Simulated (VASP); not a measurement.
# CrCdF6 (R-3) in VASP: single point with r2SCAN+U

Aim: the single point of CrCdF6 with r2SCAN+U.

All numbers are computed with VASP 6.6.1; they aren't measurements. Logs are shortened: lines on timing, memory, paths and dates and some standing lists are left out, and cuts for length are marked.

### 1 The cell of the first run

It takes space group R-3 (No. 148, trigonal). Conventional cell: a = 5.118 Å, b = 5.118 Å, c = 14.102 Å, α = 90.00°, β = 90.00°, γ = 120.00°. Within 2.9 Å of Cd (site symmetry -3) lie 6 F at 2.23 Å. Cr (site symmetry -3) has 6 F at 1.83 Å within 2.4 Å. Within 2.4 Å of F (site symmetry 1) lie 1 Cr at 1.83 Å and 1 Cd at 2.23 Å.

### 2 Single point, r2SCAN+U, collinear spin, ferromagnetic start

File POSCAR:

```
CrCdF6
1.0
    2.5587948756      1.4773209102      4.7006797432
   -2.5587948756      1.4773209102      4.7006797432
    0.0000000000     -2.9546418205      4.7006797432
Cd Cr F
1 1 6
Direct
    0.5000000000      0.5000000000      0.5000000000
    0.0000000000      0.0000000000      0.0000000000
    0.2162531597      0.6340881546      0.9234465193
    0.9234465193      0.2162531597      0.6340881546
    0.6340881546      0.9234465193      0.2162531597
    0.7837468403      0.3659118454      0.0765534807
    0.0765534807      0.7837468403      0.3659118454
    0.3659118454      0.0765534807      0.7837468403
```

File INCAR.step1:

```
  PREC = Accurate
  ENCUT = 520
  ISMEAR = -1
  SIGMA = 0.1
  LREAL = F
  LASPH = T
  NELM = 150
  ISPIN = 2
  MAGMOM = 0 1.84 0 0 0 0 0 0
  LMAXMIX = 4
  LDAU = T
  LDAUTYPE = 2
  LDAUL = -1 2 -1
  LDAUU = 0 2.87 0
  LDAUJ = 0 0 0
  NBANDS = 47
  GGA = PE
  ALGO = Normal
  EDIFF = 1E-4
  LWAVE = T
  LCHARG = F
```

File INCAR.step2:

```
  PREC = Accurate
  ENCUT = 520
  EDIFF = 1E-6
  ISMEAR = -1
  SIGMA = 0.1
  LREAL = F
  LASPH = T
  NELM = 150
  ALGO = Normal
  ISIF = 2
  LWAVE = F
  LCHARG = F
  ISPIN = 2
  MAGMOM = 0 1.84 0 0 0 0 0 0
  LORBIT = 11
  LMAXMIX = 4
  LDAU = T
  LDAUTYPE = 2
  LDAUL = -1 2 -1
  LDAUU = 0 2.87 0
  LDAUJ = 0 0 0
  LDAUPRINT = 1
  METAGGA = R2SCAN
  LMIXTAU = T
  NBANDS = 47
  ISTART = 1
```

File KPOINTS:

```
regular mesh
0
Gamma
  4 4 4
```

Potentials or basis: VASP PAW PBE potentials, release 64 (Cd, Cr_pv, F).

Launch:

```bash
> cat potpaw_PBE.64/Cd/POTCAR potpaw_PBE.64/Cr_pv/POTCAR potpaw_PBE.64/F/POTCAR > POTCAR
> cp INCAR.step1 INCAR
> mpirun -np 1 vasp_std > vasp.out
> cp INCAR.step2 INCAR
> mpirun -np 1 vasp_std > vasp.out
```

OUTCAR:

```text
PREC = Accurate
   ENCUT = 520
   EDIFF = 1E-6
   ISMEAR = -1
   LREAL = F
   LASPH = T
   NELM = 150
   ISIF = 2
   ISPIN = 2
   LORBIT = 11
   METAGGA = R2SCAN
   ISTART = 1

 ion  position               nearest neighbor table
   1  0.500  0.500  0.500-   5 2.23   8 2.23   7 2.23   4 2.23   3 2.23   6 2.23
   2  0.000  0.000  0.000-   5 1.83   8 1.83   6 1.83   3 1.83   7 1.83   4 1.83
   3  0.216  0.634  0.923-   2 1.83   1 2.23
   4  0.923  0.216  0.634-   2 1.83   1 2.23
   5  0.634  0.923  0.216-   2 1.83   1 2.23
   6  0.784  0.366  0.077-   2 1.83   1 2.23
   7  0.077  0.784  0.366-   2 1.83   1 2.23
   8  0.366  0.077  0.784-   2 1.83   1 2.23

  LATTYP: Found a trigonal (rhomboedric) cell.
 ALAT       =     5.5521435802
 COS(alpha) =     0.5752048368

  Lattice vectors:

 A1 = (   2.5587948756,   1.4773209102,   4.7006797432)
 A2 = (  -2.5587948756,   1.4773209102,   4.7006797432)
 A3 = (   0.0000000000,  -2.9546418205,   4.7006797432)

Analysis of symmetry for initial positions (statically):
=====================================================================
 Subroutine PRICEL returns:
 Original cell was already a primitive cell.

 Routine SETGRP: Setting up the symmetry group for a
 trigonal (rhombohedral) supercell.

 Subroutine GETGRP returns: Found  6 space group operations
 (whereof  6 operations were pure point group operations)
 out of a pool of 12 trial point group operations.

The static configuration has the point symmetry S_6 .

Analysis of symmetry for dynamics (positions and initial velocities):
=====================================================================
 Subroutine PRICEL returns:
 Original cell was already a primitive cell.

 Routine SETGRP: Setting up the symmetry group for a
 trigonal (rhombohedral) supercell.

 Subroutine GETGRP returns: Found  6 space group operations
 (whereof  6 operations were pure point group operations)
 out of a pool of 12 trial point group operations.

The dynamic configuration has the point symmetry S_6 .

Analysis of structural, dynamic, and magnetic symmetry:
=====================================================================
 Subroutine PRICEL returns:
 Original cell was already a primitive cell.

 Routine SETGRP: Setting up the symmetry group for a
 trigonal (rhombohedral) supercell.

 Subroutine GETGRP returns: Found  6 space group operations
 (whereof  6 operations were pure point group operations)
 out of a pool of 12 trial point group operations.

The overall configuration has the point symmetry S_6 .

 Subroutine INISYM returns: Found  6 space group operations
 (whereof  6 operations are pure point group operations),
 and found     1 'primitive' translations

----------------------------------------------------------------------------------------

                                     Primitive cell

  volume of cell :     106.6160

  direct lattice vectors                    reciprocal lattice vectors
     2.558794876  1.477320910  4.700679743     0.195404487  0.112816833  0.070911730
    -2.558794876  1.477320910  4.700679743    -0.195404487  0.112816833  0.070911730
     0.000000000 -2.954641821  4.700679743     0.000000000 -0.225633666  0.070911730

  length of vectors
     5.552143580  5.552143580  5.552143580     0.236514323  0.236514323  0.236514323

  position of ions in fractional coordinates (direct lattice)
     0.500000000  0.500000000  0.500000000
     0.000000000  0.000000000  0.000000000
     0.216253160  0.634088155  0.923446519
     0.923446519  0.216253160  0.634088155
     0.634088155  0.923446519  0.216253160
[... 101 lines left out ...]
   angular momentum for each species LDAUL =    -1    2   -1
   U (eV)           for each species LDAUU =   0.0  2.9  0.0
   J (eV)           for each species LDAUJ =   0.0  0.0  0.0
   METAGGA = R2SCAN    functional components
   LHFCALC =     F    Hartree Fock is set to
   AEXX    =    0.0000 exact exchange contribution
   IVDW    =     0    specifies the selected vdW correction
   LEPSILON=     F    determine dielectric tensor
   LRPA    =     F    only Hartree local field effects (RPA)
 spin polarized calculation
  energy-cutoff  :      520.00
  volume of cell :      106.62
 maximum number of plane-waves:      2910
 NGX is ok and might be reduce to    42
   NGX = 21   NGY = 21   NGZ = 21

atom =   2  type =  2  l = 2

 onsite density matrix

spin component  1

  0.7028 -0.3014 -0.0000  0.0216 -0.0000
 -0.3014  0.6510  0.0000 -0.0000  0.0216
 -0.0000  0.0000  0.1920  0.0000  0.0000
  0.0216 -0.0000  0.0000  0.6510  0.3014
 -0.0000  0.0216  0.0000  0.3014  0.7028

spin component  2

  0.1630  0.1066  0.0000 -0.0076  0.0000
  0.1066  0.2463 -0.0000 -0.0000 -0.0076
  0.0000 -0.0000  0.1224 -0.0000  0.0000
 -0.0076 -0.0000 -0.0000  0.2463 -0.1066
  0.0000 -0.0076  0.0000 -0.1066  0.1630

 occupancies and eigenvectors

  o =  0.0900  v =  0.0000  0.0000  0.0000  0.0000  0.0000  0.5605 -0.3528 -0.0000  0.4404  0.6062      0.0000  0.0000  0.0000  0.0000  0.0000  0.0000  0.0000  0.0000  0.0000  0.0000
  o =  0.0900  v =  0.0000  0.0000  0.0000  0.0000  0.0000  0.6062 -0.4404 -0.0000 -0.3528 -0.5605      0.0000  0.0000  0.0000  0.0000  0.0000  0.0000  0.0000  0.0000  0.0000  0.0000
  o =  0.1224  v =  0.0000  0.0000  0.0000  0.0000  0.0000  0.0000 -0.0000  1.0000  0.0000  0.0000      0.0000  0.0000  0.0000  0.0000  0.0000  0.0000  0.0000  0.0000  0.0000  0.0000
  o =  0.1920  v =  0.0000 -0.0000  1.0000  0.0000 -0.0000  0.0000  0.0000  0.0000  0.0000  0.0000      0.0000  0.0000  0.0000  0.0000  0.0000  0.0000  0.0000  0.0000  0.0000  0.0000
  o =  0.3193  v =  0.0000  0.0000  0.0000  0.0000  0.0000  0.3143  0.5072 -0.0000  0.6514 -0.4687      0.0000  0.0000  0.0000  0.0000  0.0000  0.0000  0.0000  0.0000  0.0000  0.0000
  o =  0.3193  v =  0.0000  0.0000  0.0000  0.0000  0.0000 -0.4687 -0.6514 -0.0000  0.5072 -0.3143      0.0000  0.0000  0.0000  0.0000  0.0000  0.0000  0.0000  0.0000  0.0000  0.0000
  o =  0.3736  v =  0.3983  0.4753 -0.0000  0.5628 -0.5465  0.0000  0.0000  0.0000  0.0000  0.0000      0.0000  0.0000  0.0000  0.0000  0.0000  0.0000  0.0000  0.0000  0.0000  0.0000
  o =  0.3736  v =  0.5465  0.5628  0.0000 -0.4753  0.3983  0.0000  0.0000  0.0000  0.0000  0.0000      0.0000  0.0000  0.0000  0.0000  0.0000  0.0000  0.0000  0.0000  0.0000  0.0000
  o =  0.9802  v =  0.4872 -0.4098  0.0000  0.5379  0.5526  0.0000  0.0000  0.0000  0.0000  0.0000      0.0000  0.0000  0.0000  0.0000  0.0000  0.0000  0.0000  0.0000  0.0000  0.0000
  o =  0.9802  v = -0.5526  0.5379  0.0000  0.4098  0.4872  0.0000  0.0000  0.0000  0.0000  0.0000      0.0000  0.0000  0.0000  0.0000  0.0000  0.0000  0.0000  0.0000  0.0000  0.0000

 number of electron      65.9999979 magnetization       2.0000094

 Free energy of the ion-electron system (eV)
  ---------------------------------------------------
  ext. energy  EPLUGINS =         0.00000000
  ---------------------------------------------------
  free energy    TOTEN  =       -72.71376896 eV

  energy without entropy =      -72.70929442  energy(sigma->0) =      -72.71153169

 E-fermi :  -1.6982     XC(G=0): -10.0832

 val. band max:       -2.1983362499   @ k =   0.5000   0.5000   0.0000
 cond. band min:      -1.1339696516   @ k =   0.0000   0.0000   0.0000
 fundamental gap:      1.0643665983
 Fermi energy:        -1.6982499978

 spin component 1

 k-point     1 :       0.0000    0.0000    0.0000
  band No.  band energies     occupation
      1     -48.1482      1.00000
      2     -47.9740      1.00000
      3     -47.9740      1.00000
      4     -24.9014      1.00000
      5     -24.2780      1.00000
      6     -24.2780      1.00000
[... 661 lines left out ...]
     44      13.4686      0.00000
     45      13.7312      0.00000
 Fermi energy:        -1.6982499978

 spin component 2

 k-point     1 :       0.0000    0.0000    0.0000
  band No.  band energies     occupation
      1     -46.0989      1.00000
      2     -45.0050      1.00000
      3     -45.0050      1.00000
      4     -24.9016      1.00000
      5     -24.2743      1.00000
      6     -24.2743      1.00000
[... 661 lines left out ...]
     44      13.5045      0.00000
     45      13.8593      0.00000
 [bands above 45 left out]

------------------------ aborting loop because EDIFF is reached ----------------------------------------

  FORCE on cell =-STRESS in cart. coord.  units (eV):
  Direction    XX          YY          ZZ          XY          YZ          ZX
  --------------------------------------------------------------------------------------
  -------------------------------------------------------------------------------------
  Total        1.0412972      1.0412972      1.0849166      0.0000009     -0.0000000     -0.0000000
  in kB       15.6481513     15.6481513     16.3036454      0.0000134     -0.0000000     -0.0000000
  external PRESSURE =      15.8666494 kB  Pullay stress =       0.0000000 kB

 VOLUME and BASIS-vectors are now :
 -----------------------------------------------------------------------------
  energy-cutoff  :      520.00
  volume of cell :      106.62
      direct lattice vectors                 reciprocal lattice vectors
     2.558794876  1.477320910  4.700679743     0.195404487  0.112816833  0.070911730
    -2.558794876  1.477320910  4.700679743    -0.195404487  0.112816833  0.070911730
     0.000000000 -2.954641821  4.700679743     0.000000000 -0.225633666  0.070911730

 POSITION                                       TOTAL-FORCE (eV/Angst)
 -----------------------------------------------------------------------------------
      0.00000     -0.00000      7.05102        -0.000000      0.000000     -0.000000
      0.00000      0.00000      0.00000        -0.000000      0.000000     -0.000000
     -1.06915     -1.47223      8.33801         0.177115     -0.036299     -0.106801
      1.80956     -0.18980      8.33801        -0.057121      0.171536     -0.106801
     -0.74041      1.66203      8.33801        -0.119994     -0.135236     -0.106801
      1.06915      1.47223      5.76403        -0.177115      0.036299      0.106801
     -1.80956      0.18980      5.76403         0.057121     -0.171536      0.106801
      0.74041     -1.66203      5.76403         0.119994      0.135236      0.106801
 -----------------------------------------------------------------------------------
    total drift:                                0.000000     -0.000000      0.000000

  FREE ENERGIE OF THE ION-ELECTRON SYSTEM (eV)
  ---------------------------------------------------
  free  energy   TOTEN  =       -72.7137689570 eV

  energy  without entropy=      -72.7092944203  energy(sigma->0) =      -72.71153169

 total charge

# of ion       s       p       d       tot
------------------------------------------
    1        0.206   0.187   9.707  10.099
    2        0.650   6.472   3.802  10.924
    3        1.745   4.377   0.000   6.122
    4        1.745   4.377   0.000   6.122
    5        1.745   4.377   0.000   6.122
    6        1.745   4.377   0.000   6.122
    7        1.745   4.377   0.000   6.122
    8        1.745   4.377   0.000   6.122
--------------------------------------------------
tot         11.326  32.920  13.509  57.756

 magnetization (x)

# of ion       s       p       d       tot
------------------------------------------
    1        0.003   0.001  -0.002   0.002
    2        0.111   0.019   1.958   2.087
    3        0.000  -0.005   0.000  -0.005
    4        0.000  -0.005   0.000  -0.005
    5        0.000  -0.005   0.000  -0.005
    6        0.000  -0.005   0.000  -0.005
    7        0.000  -0.005   0.000  -0.005
    8        0.000  -0.005   0.000  -0.005
--------------------------------------------------
tot          0.115  -0.010   1.956   2.061
```

Run time: 9.4 min. Hardware: 1 thread of Intel Xeon Platinum 8488C (Sapphire Rapids), shared host; peak memory 0.41 GiB.

Results:

```
Free energy                                           : -72.7138 eV
Pressure                                              : 1.6 GPa
Largest force                                         : 0.210 eV/Å
Band gap on the k mesh                                : 1.06 eV (least direct gap 1.08 eV)
Net moment                                            : 2.00 μB per cell
Site moments                                          : Cd +0.00; Cr +2.09; F -0.01 μB
Valence electrons inside the program's atomic spheres : Cd 10.10; Cr 10.92; F 6.12
```

Forces in eV/Å, atoms in the order of the input:
```
Cd   0.000  0.000  0.000
Cr   0.000  0.000  0.000
F    0.177 -0.036 -0.107
F   -0.057  0.172 -0.107
F   -0.120 -0.135 -0.107
F   -0.177  0.036  0.107
F    0.057 -0.172  0.107
F    0.120  0.135  0.107
```

Eigenvalues of the final occupation matrices:
| site | spin | trace | eigenvalues |
| --- | --- | --- | --- |
| site 2 d | 1 | 2.90 | 0.19 0.37 0.37 0.98 0.98 |
| site 2 d | 2 | 0.94 | 0.09 0.09 0.12 0.32 0.32 |

Caveat: the PAW data sets were made with another functional, which shifts forces and pressure a little; a cell with one magnetic atom can't hold antiferromagnetic order, which such compounds often take. The state reached can hang on the start; a lower one may exist.
